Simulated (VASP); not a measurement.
# ScF3 (Pm-3m) in VASP: single point with PBE

Aim: the single point of ScF3 with PBE.

Everything below comes from runs of VASP 6.6.1. Logs are shortened: lines on timing, memory, paths and dates and some standing lists are left out, and cuts for length are marked.

## 1. Starting point

Symmetry: Pm-3m, No. 221, cubic system. The conventional cell has a = 4.012 Å, b = 4.012 Å, c = 4.012 Å, α = 90.00°, β = 90.00°, γ = 90.00°. Sc (site symmetry m-3m) is surrounded by 6 F at 2.01 Å. F (site symmetry 4/mmm) is surrounded by 2 Sc at 2.01 Å.

## 2. Single point, PBE

File INCAR:

```
SYSTEM = ScF3
PREC = Accurate
ENCUT = 520
EDIFF = 1E-6
ISMEAR = -1
SIGMA = 0.05
LREAL = .FALSE.
LASPH = .TRUE.
NELM = 100
ALGO = Normal
ISIF = 2
LWAVE = .FALSE.
LCHARG = .FALSE.
GGA = PE
NBANDS = 24
```

File KPOINTS:

```
regular mesh
0
G
  2 2 2
  0 0 0
```

File POSCAR:

```
ScF3
1.0
    4.0124500000      0.0000000000      0.0000000000
    0.0000000000      4.0124500000      0.0000000000
    0.0000000000      0.0000000000      4.0124500000
Sc F
1 3
Direct
    0.0000000000      0.0000000000      0.0000000000
    0.0000000000      0.0000000000      0.5000000000
    0.0000000000      0.5000000000      0.0000000000
    0.5000000000      0.0000000000      0.0000000000
```

Potentials or basis: VASP PAW PBE potentials, release 64 (Sc_sv, F).

On the command line:

```
$ cat potpaw_PBE.64/Sc_sv/POTCAR potpaw_PBE.64/F/POTCAR > POTCAR
$ mpirun -np 1 vasp_std > vasp.out
```

OUTCAR:

```text
SYSTEM = ScF3
   PREC = Accurate
   ENCUT = 520
   EDIFF = 1E-6
   ISMEAR = -1
   LREAL = .FALSE.
   LASPH = .TRUE.
   NELM = 100
   ISIF = 2
   GGA = PE

 ion  position               nearest neighbor table
   1  0.000  0.000  0.000-   2 2.01   3 2.01   4 2.01   2 2.01   3 2.01   4 2.01
   2  0.000  0.000  0.500-   1 2.01   1 2.01
   3  0.000  0.500  0.000-   1 2.01   1 2.01
   4  0.500  0.000  0.000-   1 2.01   1 2.01

  LATTYP: Found a simple cubic cell.
 ALAT       =     4.0124500000

  Lattice vectors:

 A1 = (   4.0124500000,   0.0000000000,   0.0000000000)
 A2 = (   0.0000000000,   4.0124500000,   0.0000000000)
 A3 = (   0.0000000000,   0.0000000000,   4.0124500000)

Analysis of symmetry for initial positions (statically):
=====================================================================
 Subroutine PRICEL returns:
 Original cell was already a primitive cell.

 Routine SETGRP: Setting up the symmetry group for a
 simple cubic supercell.

 Subroutine GETGRP returns: Found 48 space group operations
 (whereof 48 operations were pure point group operations)
 out of a pool of 48 trial point group operations.

The static configuration has the point symmetry O_h .

Analysis of symmetry for dynamics (positions and initial velocities):
=====================================================================
 Subroutine PRICEL returns:
 Original cell was already a primitive cell.

 Routine SETGRP: Setting up the symmetry group for a
 simple cubic supercell.

 Subroutine GETGRP returns: Found 48 space group operations
 (whereof 48 operations were pure point group operations)
 out of a pool of 48 trial point group operations.

The dynamic configuration has the point symmetry O_h .

 Subroutine INISYM returns: Found 48 space group operations
 (whereof 48 operations are pure point group operations),
 and found     1 'primitive' translations

----------------------------------------------------------------------------------------

                                     Primitive cell

  volume of cell :      64.5995

  direct lattice vectors                    reciprocal lattice vectors
     4.012450000  0.000000000  0.000000000     0.249224289  0.000000000  0.000000000
     0.000000000  4.012450000  0.000000000     0.000000000  0.249224289  0.000000000
     0.000000000  0.000000000  4.012450000     0.000000000  0.000000000  0.249224289

  length of vectors
     4.012450000  4.012450000  4.012450000     0.249224289  0.249224289  0.249224289

  position of ions in fractional coordinates (direct lattice)
     0.000000000  0.000000000  0.000000000
     0.000000000  0.000000000  0.500000000
     0.000000000  0.500000000  0.000000000
     0.500000000  0.000000000  0.000000000

  ion indices of the primitive-cell ions
   primitive index   ion index
                 1           1
                 2           2
                 3           3
                 4           4

----------------------------------------------------------------------------------------

 KPOINTS: regular mesh

Automatic generation of k-mesh.
 Grid dimensions read from file:
 generate k-points for:    2    2    2

 Generating k-lattice:

  Cartesian coordinates                     Fractional coordinates (reciprocal lattice)
     0.124612145  0.000000000  0.000000000     0.500000000  0.000000000  0.000000000
     0.000000000  0.124612145  0.000000000     0.000000000  0.500000000  0.000000000
     0.000000000  0.000000000  0.124612145     0.000000000  0.000000000  0.500000000

  Length of vectors
     0.124612145  0.124612145  0.124612145

  Shift w.r.t. Gamma in fractional coordinates (k-lattice)
     0.000000000  0.000000000  0.000000000

 Subroutine IBZKPT returns following result:
 ===========================================

 Found      4 irreducible k-points:

 Following reciprocal coordinates:
            Coordinates               Weight
  0.000000  0.000000  0.000000      1.000000
  0.500000  0.000000  0.000000      3.000000
  0.500000  0.500000  0.000000      3.000000
  0.500000  0.500000  0.500000      1.000000
   k-points           NKPTS =      4   k-points in BZ     NKDIM =      4   number of bands    NBANDS=     24
   number of dos      NEDOS =    301   number of ions     NIONS =      4
   total plane-waves  NPLWV =  27000
   dimension x,y,z NGX =    30 NGY =   30 NGZ =   30
   dimension x,y,z NGXF=    60 NGYF=   60 NGZF=   60
   ions per type =               1   3
   NGX,Y,Z   is equivalent  to a cutoff of  12.43, 12.43, 12.43 a.u.
   NGXF,Y,Z  is equivalent  to a cutoff of  24.86, 24.86, 24.86 a.u.
 SYSTEM =  ScF3
   PREC   = accura    normal or accurate (medium, high low for compatibility)
   ISTART =      0    job   : 0-new  1-cont  2-samecut
   ICHARG =      2    charge: 1-file 2-atom 10-const
   ISPIN  =      1    spin polarized calculation?
   LNONCOLLINEAR =      F non collinear calculations
   LSORBIT =      F    spin-orbit coupling
   LASPH  =      T    aspherical Exc in radial PAW
   ENCUT  =  520.0 eV  38.22 Ry    6.18 a.u.   7.46  7.46  7.46*2*pi/ulx,y,z
   NELM   =    100;   NELMIN=  2; NELMDL= -5     # of ELM steps
   EDIFF  = 0.1E-05   stopping-criterion for ELM
   LREAL  =      F    real-space projection
   EDIFFG = 0.1E-04   stopping-criterion for IOM
   NSW    =      0    number of steps for IOM
   IBRION =     -1    ionic relax: 0-MD 1-quasi-New 2-CG
   NFREE  =      0    steps in history (QN), initial steepest desc. (CG)
   ISIF   =      2    stress and relaxation
   ISYM   =      2    0-nonsym 1-usesym 2-fastsym
   POTIM  = 0.5000    time-step for ionic-motion
   TEBEG  =    0.0;   TEEND  =   0.0 temperature during run
   PSTRESS=    0.0 pullay stress
   NELECT =      32.0000    total number of electrons
   NUPDOWN=      -1.0000    fix difference up-down
   EMIN   =  10.00;   EMAX   =-10.00  energy-range for DOS
   EFERMI =   0.00;   METHOD = LEGACY
   ISMEAR =    -1;   SIGMA  =   0.05  broadening in eV -4-tet -1-fermi 0-gaus
   EFERMI_NEDOS =   21; number of points for ismear=-14 and -15
   IALGO  =     38    algorithm
   IMIX   =      4    mixing-type and parameters
     AMIX     =   0.40;   BMIX     =  1.00
     AMIX_MAG =   1.60;   BMIX_MAG =  1.00
  volume/ion in A,a.u.               =      16.15       108.98
  Fermi-wavevector in a.u.,A,eV,Ry     =   1.295334  2.447827 22.829091  1.677891
  Thomas-Fermi vector in A             =   2.426861
   LORBIT       =      0    0 simple, 1 ext, 2 COOP (PROOUT), +10 PAW based schemes
   GGA     = PE    functional components
   LHFCALC =     F    Hartree Fock is set to
   AEXX    =    0.0000 exact exchange contribution
   IVDW    =     0    specifies the selected vdW correction
   LEPSILON=     F    determine dielectric tensor
   LRPA    =     F    only Hartree local field effects (RPA)
 non-spin polarized calculation
  energy-cutoff  :      520.00
  volume of cell :       64.60
 maximum number of plane-waves:      1750
 NGX is ok and might be reduce to    30
   NGX = 15   NGY = 15   NGZ = 15

 number of electron      31.9999963 magnetization

 Free energy of the ion-electron system (eV)
  ---------------------------------------------------
  ext. energy  EPLUGINS =         0.00000000
  ---------------------------------------------------
  free energy    TOTEN  =       -27.30140626 eV

  energy without entropy =      -27.30140626  energy(sigma->0) =      -27.30140626

 E-fermi :  -2.1711     XC(G=0):  -8.2019

 val. band max:       -3.4580811436   @ k =   0.5000   0.5000   0.5000
 cond. band min:       2.7261144594   @ k =   0.0000   0.0000   0.0000
 fundamental gap:      6.1841956030
 Fermi energy:        -2.1710946534

 k-point     1 :       0.0000    0.0000    0.0000
  band No.  band energies     occupation
      1     -49.5738      2.00000
      2     -28.2320      2.00000
      3     -28.2320      2.00000
      4     -28.2320      2.00000
      5     -23.5232      2.00000
      6     -23.2566      2.00000
      7     -23.2566      2.00000
      8      -5.1802      2.00000
      9      -5.1802      2.00000
     10      -5.1802      2.00000
     11      -4.0320      2.00000
     12      -4.0320      2.00000
     13      -4.0320      2.00000
     14      -3.9763      2.00000
     15      -3.9763      2.00000
     16      -3.9763      2.00000
     17       2.7261      0.00000
     18       2.7261      0.00000
     19       2.7261      0.00000
     20       4.3566      0.00000
     21       4.3566      0.00000
     22       4.4097      0.00000
     23      12.7310      0.00000
     24      12.7310      0.00000

 k-point     2 :       0.5000    0.0000    0.0000
  band No.  band energies     occupation
      1     -49.5691      2.00000
      2     -28.6448      2.00000
      3     -28.2279      2.00000
      4     -28.2279      2.00000
      5     -23.4284      2.00000
      6     -23.2515      2.00000
      7     -22.4867      2.00000
      8      -6.5222      2.00000
      9      -4.9648      2.00000
     10      -4.9648      2.00000
     11      -4.6838      2.00000
     12      -4.6029      2.00000
     13      -4.6029      2.00000
     14      -4.1524      2.00000
     15      -3.9885      2.00000
     16      -3.9885      2.00000
     17       2.7635      0.00000
     18       3.6066      0.00000
     19       3.6066      0.00000
     20       4.3819      0.00000
     21       5.6603      0.00000
     22       6.9376      0.00000
     23       8.2200      0.00000
     24      13.9922      0.00000

 k-point     3 :       0.5000    0.5000    0.0000
  band No.  band energies     occupation
      1     -49.5644      2.00000
      2     -28.6396      2.00000
      3     -28.6396      2.00000
      4     -28.2238      2.00000
      5     -23.3344      2.00000
      6     -22.4818      2.00000
      7     -22.4818      2.00000
      8      -6.5382      2.00000
      9      -6.4819      2.00000
     10      -5.7570      2.00000
     11      -4.7427      2.00000
     12      -4.5811      2.00000
     13      -4.5811      2.00000
     14      -4.3935      2.00000
     15      -4.3935      2.00000
     16      -3.4629      2.00000
     17       3.6395      0.00000
     18       3.6395      0.00000
     19       4.2667      0.00000
     20       5.0537      0.00000
     21       7.1720      0.00000
     22       8.7022      0.00000
     23       9.4500      0.00000
     24       9.4500      0.00000

 k-point     4 :       0.5000    0.5000    0.5000
  band No.  band energies     occupation
      1     -49.5597      2.00000
      2     -28.6344      2.00000
      3     -28.6344      2.00000
      4     -28.6344      2.00000
      5     -22.4769      2.00000
      6     -22.4769      2.00000
      7     -22.4769      2.00000
      8      -6.5470      2.00000
      9      -6.4747      2.00000
     10      -6.4747      2.00000
     11      -5.7044      2.00000
     12      -5.7044      2.00000
     13      -5.7044      2.00000
     14      -3.4581      2.00000
     15      -3.4581      2.00000
     16      -3.4581      2.00000
     17       4.3047      0.00000
     18       4.3047      0.00000
     19       4.3047      0.00000
     20       7.1784      0.00000
     21       7.1784      0.00000
     22       8.4225      0.00000
     23      11.7807      0.00000
     24      11.7807      0.00000

------------------------ aborting loop because EDIFF is reached ----------------------------------------

  FORCE on cell =-STRESS in cart. coord.  units (eV):
  Direction    XX          YY          ZZ          XY          YZ          ZX
  --------------------------------------------------------------------------------------
  -------------------------------------------------------------------------------------
  Total        2.0715039      2.0715039      2.0715039      0.0000000      0.0000000      0.0000000
  in kB       51.3768468     51.3768468     51.3768468      0.0000000      0.0000000      0.0000000
  external PRESSURE =      51.3768468 kB  Pullay stress =       0.0000000 kB

 VOLUME and BASIS-vectors are now :
 -----------------------------------------------------------------------------
  energy-cutoff  :      520.00
  volume of cell :       64.60
      direct lattice vectors                 reciprocal lattice vectors
     4.012450000  0.000000000  0.000000000     0.249224289  0.000000000  0.000000000
     0.000000000  4.012450000  0.000000000     0.000000000  0.249224289  0.000000000
     0.000000000  0.000000000  4.012450000     0.000000000  0.000000000  0.249224289

 POSITION                                       TOTAL-FORCE (eV/Angst)
 -----------------------------------------------------------------------------------
      0.00000      0.00000      0.00000         0.000000      0.000000      0.000000
      0.00000      0.00000      2.00623         0.000000      0.000000      0.000000
      0.00000      2.00623      0.00000         0.000000      0.000000      0.000000
      2.00623      0.00000      0.00000         0.000000      0.000000      0.000000
 -----------------------------------------------------------------------------------
    total drift:                                0.000000      0.000000      0.000000

  FREE ENERGIE OF THE ION-ELECTRON SYSTEM (eV)
  ---------------------------------------------------
  free  energy   TOTEN  =       -27.3014062637 eV

  energy  without entropy=      -27.3014062637  energy(sigma->0) =      -27.30140626
```

It took 5.5 s on 1 thread of Intel Xeon 6975P-C (Granite Rapids), shared host; peak memory 0.16 GiB.

What came out:

```yaml
Free_energy: -27.3014 eV
Pressure: 5.1 GPa
Band_gap_on_the_k_mesh: 6.18 eV, indirect (least direct gap 6.70 eV)
```

Caveat: the k mesh is coarse (spacing up to 0.78 Å⁻¹), so the values aren't converged.
